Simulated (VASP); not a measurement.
# HgPd (P4/mmm) in VASP: notebook

The runs below take HgPd through vibrations by perturbation theory, with PBEsol.

Program: VASP 6.6.1. These are calculated values, not measurements. Logs are shortened: lines on timing, memory, paths and dates and some standing lists are left out, and cuts for length are marked.

## (1) The cell of the first run

It takes space group P4/mmm (No. 123, tetragonal). The conventional cell has a = 3.002 Å, b = 3.002 Å, c = 3.689 Å, α = 90.00°, β = 90.00°, γ = 90.00°. Within 3.7 Å of Hg (site symmetry 4/mmm) lie 8 Pd at 2.81 Å and 6 Hg at 3.00 to 3.69 Å. Within 3.7 Å of Pd (site symmetry 4/mmm) lie 8 Hg at 2.81 Å and 6 Pd at 3.00 to 3.69 Å.

## (2) Vibrations by perturbation theory, PBEsol (16.62 Å³/atom)

INCAR reads:

```
PREC     = Accurate       # precision mode
ENCUT    = 520            # plane-wave cutoff, eV
EDIFF    = 1E-8           # SCF threshold, eV
ISMEAR   = -1             # smearing method
SIGMA    = 0.15           # smearing width, eV
LREAL    = False          # projectors in reciprocal space
LASPH    = True           # aspherical terms in the spheres
NELM     = 100            # most SCF steps
ALGO     = Normal         # electronic algorithm
ISIF     = 2              # what is computed and relaxed
LWAVE    = False          # write WAVECAR
LCHARG   = False          # write CHGCAR
GGA      = PS             # functional
NBANDS   = 18             # bands
IBRION   = 8              # ionic algorithm
NSW      = 1              # ionic steps
```

KPOINTS reads:

```
regular mesh
0
Gamma
  14 14 12
```

POSCAR reads:

```
HgPd
1.0
    3.0022483612      0.0000000000      0.0000000000
    0.0000000000      3.0022483612      0.0000000000
    0.0000000000      0.0000000000      3.6885445059
Hg Pd
1 1
Direct
    0.0000000000      0.0000000000      0.0000000000
    0.5000000000      0.5000000000      0.5000000000
```

Potentials or basis: VASP PAW PBE potentials, release 64 (Hg, Pd).

Run with:

```sh
cat potpaw_PBE.64/Hg/POTCAR potpaw_PBE.64/Pd/POTCAR > POTCAR
mpirun -np 1 vasp_std > vasp.out
```

OUTCAR:

```text
PREC = Accurate
   ENCUT = 520
   EDIFF = 1E-8
   ISMEAR = -1
   LREAL = False
   LASPH = True
   NELM = 100
   ISIF = 2
   GGA = PS
   IBRION = 8
   NSW = 1

 ion  position               nearest neighbor table
   1  0.000  0.000  0.000-   2 2.81   2 2.81   2 2.81   2 2.81   2 2.81   2 2.81   2 2.81   2 2.81

   2  0.500  0.500  0.500-   1 2.81   1 2.81   1 2.81   1 2.81   1 2.81   1 2.81   1 2.81   1 2.81

  LATTYP: Found a simple tetragonal cell.
 ALAT       =     3.0022483612
 C/A-ratio  =     1.2285940609

  Lattice vectors:

 A1 = (   3.0022483612,   0.0000000000,   0.0000000000)
 A2 = (   0.0000000000,   3.0022483612,   0.0000000000)
 A3 = (   0.0000000000,   0.0000000000,   3.6885445059)

Analysis of symmetry for initial positions (statically):
=====================================================================
 Subroutine PRICEL returns:
 Original cell was already a primitive cell.

 Routine SETGRP: Setting up the symmetry group for a
 simple tetragonal supercell.

 Subroutine GETGRP returns: Found 16 space group operations
 (whereof 16 operations were pure point group operations)
 out of a pool of 16 trial point group operations.

The static configuration has the point symmetry D_4h.

Analysis of symmetry for dynamics (positions and initial velocities):
=====================================================================
 Subroutine PRICEL returns:
 Original cell was already a primitive cell.

 Routine SETGRP: Setting up the symmetry group for a
 simple tetragonal supercell.

 Subroutine GETGRP returns: Found 16 space group operations
 (whereof 16 operations were pure point group operations)
 out of a pool of 16 trial point group operations.

The dynamic configuration has the point symmetry D_4h.

 Subroutine INISYM returns: Found 16 space group operations
 (whereof 16 operations are pure point group operations),
 and found     1 'primitive' translations

----------------------------------------------------------------------------------------

                                     Primitive cell

  volume of cell :      33.2467

  direct lattice vectors                    reciprocal lattice vectors
     3.002248361  0.000000000  0.000000000     0.333083703  0.000000000  0.000000000
     0.000000000  3.002248361  0.000000000     0.000000000  0.333083703  0.000000000
     0.000000000  0.000000000  3.688544506     0.000000000  0.000000000  0.271109647

  length of vectors
     3.002248361  3.002248361  3.688544506     0.333083703  0.333083703  0.271109647

  position of ions in fractional coordinates (direct lattice)
     0.000000000  0.000000000  0.000000000
     0.500000000  0.500000000  0.500000000

  ion indices of the primitive-cell ions
   primitive index   ion index
                 1           1
                 2           2

----------------------------------------------------------------------------------------

 KPOINTS: regular mesh

Automatic generation of k-mesh.
 Grid dimensions read from file:
 generate k-points for:   14   14   12

 Generating k-lattice:

  Cartesian coordinates                     Fractional coordinates (reciprocal lattice)
     0.023791693  0.000000000  0.000000000     0.071428571  0.000000000  0.000000000
     0.000000000  0.023791693  0.000000000     0.000000000  0.071428571  0.000000000
     0.000000000  0.000000000  0.022592471     0.000000000  0.000000000  0.083333333

  Length of vectors
     0.023791693  0.023791693  0.022592471
[... 75 lines left out ...]
  volume/ion in A,a.u.               =      16.62       112.18
  Fermi-wavevector in a.u.,A,eV,Ry     =   1.426592  2.695867 27.690079  2.035163
  Thomas-Fermi vector in A             =   2.546852
   LORBIT       =      0    0 simple, 1 ext, 2 COOP (PROOUT), +10 PAW based schemes
   GGA     = PS    functional components
   LHFCALC =     F    Hartree Fock is set to
   AEXX    =    0.0000 exact exchange contribution
   IVDW    =     0    specifies the selected vdW correction
   LEPSILON=     F    determine dielectric tensor
   LRPA    =     F    only Hartree local field effects (RPA)
 non-spin polarized calculation
  energy-cutoff  :      520.00
  volume of cell :       33.25
 maximum number of plane-waves:       914
 NGX is ok and might be reduce to    24
   NGX = 11   NGY = 11   NGZ = 13

--------------------------------------- Ionic step        1  -------------------------------------------

 number of electron      21.9999998 magnetization

 Free energy of the ion-electron system (eV)
  ---------------------------------------------------
  ext. energy  EPLUGINS =         0.00000000
  ---------------------------------------------------
  free energy    TOTEN  =        -6.99198699 eV

  energy without entropy =       -6.95028717  energy(sigma->0) =       -6.97113708

 E-fermi :   7.0158     XC(G=0): -12.8473

 val. band max:        7.0044334172   @ k =   0.3571   0.0714   0.4167
 cond. band min:       7.0250924275   @ k =   0.5000   0.0000   0.2500
 fundamental gap:      0.0206590103
 Fermi energy:         7.0158187617

 k-point     1 :       0.0000    0.0000    0.0000
  band No.  band energies     occupation
      1      -2.9403      2.00000
      2      -1.6745      2.00000
      3      -1.3726      2.00000
      4      -0.0068      2.00000
      5      -0.0068      2.00000
      6       0.5222      2.00000
[... 481 lines left out ...]
      5      -0.2980      2.00000
      6       1.2140      2.00000
[... 10 lines left out ...]
     17      20.3209      0.00000
     18      21.0140      0.00000

 [... further k-points ...]

------------------------ aborting loop because EDIFF is reached ----------------------------------------

  FORCE on cell =-STRESS in cart. coord.  units (eV):
  Direction    XX          YY          ZZ          XY          YZ          ZX
  --------------------------------------------------------------------------------------
  -------------------------------------------------------------------------------------
  Total        0.8730365      0.8730365      0.9005253      0.0000000     -0.0000000      0.0000000
  in kB       42.0721500     42.0721500     43.3968531      0.0000000     -0.0000000      0.0000000
  external PRESSURE =      42.5137177 kB  Pullay stress =       0.0000000 kB

 VOLUME and BASIS-vectors are now :
 -----------------------------------------------------------------------------
  energy-cutoff  :      520.00
  volume of cell :       33.25
      direct lattice vectors                 reciprocal lattice vectors
     3.002248361  0.000000000  0.000000000     0.333083703  0.000000000  0.000000000
     0.000000000  3.002248361  0.000000000     0.000000000  0.333083703  0.000000000
     0.000000000  0.000000000  3.688544506     0.000000000  0.000000000  0.271109647

 POSITION                                       TOTAL-FORCE (eV/Angst)
 -----------------------------------------------------------------------------------
      0.00000      0.00000      0.00000         0.000000      0.000000      0.000000
      1.50112      1.50112      1.84427         0.000000      0.000000      0.000000
 -----------------------------------------------------------------------------------
    total drift:                                0.000000      0.000000     -0.000000

  FREE ENERGIE OF THE ION-ELECTRON SYSTEM (eV)
  ---------------------------------------------------
  free  energy   TOTEN  =        -6.9919869941 eV

  energy  without entropy=       -6.9502871664  energy(sigma->0) =       -6.97113708

[... ionic steps 2 to 3 ...]

--------------------------------------- Ionic step        4  -------------------------------------------

------------------------ aborting loop because EDIFF is reached ----------------------------------------
[... 11 lines left out ...]
[... ionic steps 8 to 8 ...]

--------------------------------------- Ionic step        9  -------------------------------------------

 Free energy of the ion-electron system (eV)
  ---------------------------------------------------
  ---------------------------------------------------
  free energy    TOTEN  =        -0.26294227 eV

  energy without entropy =       -0.26294227

------------------------ aborting loop because EDIFF is reached ----------------------------------------

 INTERNAL STRAIN TENSOR  FOR ION    2  DIRECTION 3   (eV/Angst):
 -----------------------------------------------------------------------------
     0.00860  0.00000  0.00000
     0.00000  0.00860 -0.00000
     0.00000 -0.00000 -0.00205

 INTERNAL STRAIN TENSOR FOR ION    2 for displacements in x,y,z  (eV/Angst):
          X           Y           Z          XY          YZ          ZX
  --------------------------------------------------------------------------------
  x     0.00000     0.00000     0.00000     0.00000     0.00000     0.00000
  y     0.00000     0.00000     0.00000     0.00000     0.00000     0.00000
  z     0.00000     0.00000     0.00000     0.00000     0.00000     0.00000

 SECOND DERIVATIVES (NOT SYMMETRIZED)
 ------------------------------------
               1X          1Y          1Z          2X          2Y          2Z
  1X    -4.776142    0.000000    0.000000    4.776142    0.000000    0.000000
  1Y     0.000000   -4.776142    0.000000    0.000000    4.776142    0.000000
  1Z     0.000000    0.000000   -8.276929    0.000000    0.000000    8.276929
  2X     4.766205    0.000000    0.000000   -4.766205    0.000000    0.000000
  2Y     0.000000    4.766205    0.000000    0.000000   -4.766205    0.000000
  2Z     0.000000    0.000000    8.276050    0.000000    0.000000   -8.276050

 Eigenvectors and eigenvalues of the dynamical matrix
 ----------------------------------------------------

   1 f  =    5.393619 THz    33.889108 2PiTHz  179.911765 cm-1    22.306206 meV
             X         Y         Z           dx          dy          dz
      0.000000  0.000000  0.000000     0.000000   -0.000000   -0.588776
      1.501124  1.501124  1.844272    -0.000000    0.000000    0.808296
[... 21 lines left out ...]
   6 f/i=    0.002030 THz     0.012754 2PiTHz    0.067709 cm-1     0.008395 meV
             X         Y         Z           dx          dy          dz
      0.000000  0.000000  0.000000     0.807983   -0.007603   -0.000000
      1.501124  1.501124  1.844272     0.589131   -0.005543   -0.000000

--------------------------------------------------------------------------------------------------------

 ELASTIC MODULI CONTR FROM IONIC RELAXATION (kBar)
 Direction    XX          YY          ZZ          XY          YZ          ZX
 --------------------------------------------------------------------------------
 XX           0.0000      0.0000      0.0000      0.0000      0.0000      0.0000
 YY           0.0000      0.0000      0.0000      0.0000      0.0000      0.0000
 ZZ           0.0000      0.0000      0.0000      0.0000      0.0000      0.0000
 XY           0.0000      0.0000      0.0000      0.0000      0.0000      0.0000
 YZ           0.0000      0.0000      0.0000      0.0000      0.0000      0.0000
 ZX           0.0000      0.0000      0.0000      0.0000      0.0000      0.0000
 --------------------------------------------------------------------------------
```

Wall time 13 min (1 thread of Intel Xeon Platinum 8259CL at 2.50GHz (Skylake/Cascade Lake), shared host); peak memory 0.89 GiB.

What came out:

- Highest phonon frequency at Γ: 180 cm⁻¹

Phonon frequencies in cm⁻¹ (negative: imaginary):
```tsv
q point	frequencies
(0.000, 0.000, 0.000)	0 0 0 137 137 180
```

Caveat: the cell stands under pressure or tension, which shifts response properties; the PAW data sets were made with another functional, which shifts forces and pressure a little; spin-orbit coupling is left out, which moves the levels of the heavy elements.

(Continued in part 2 of 2.)
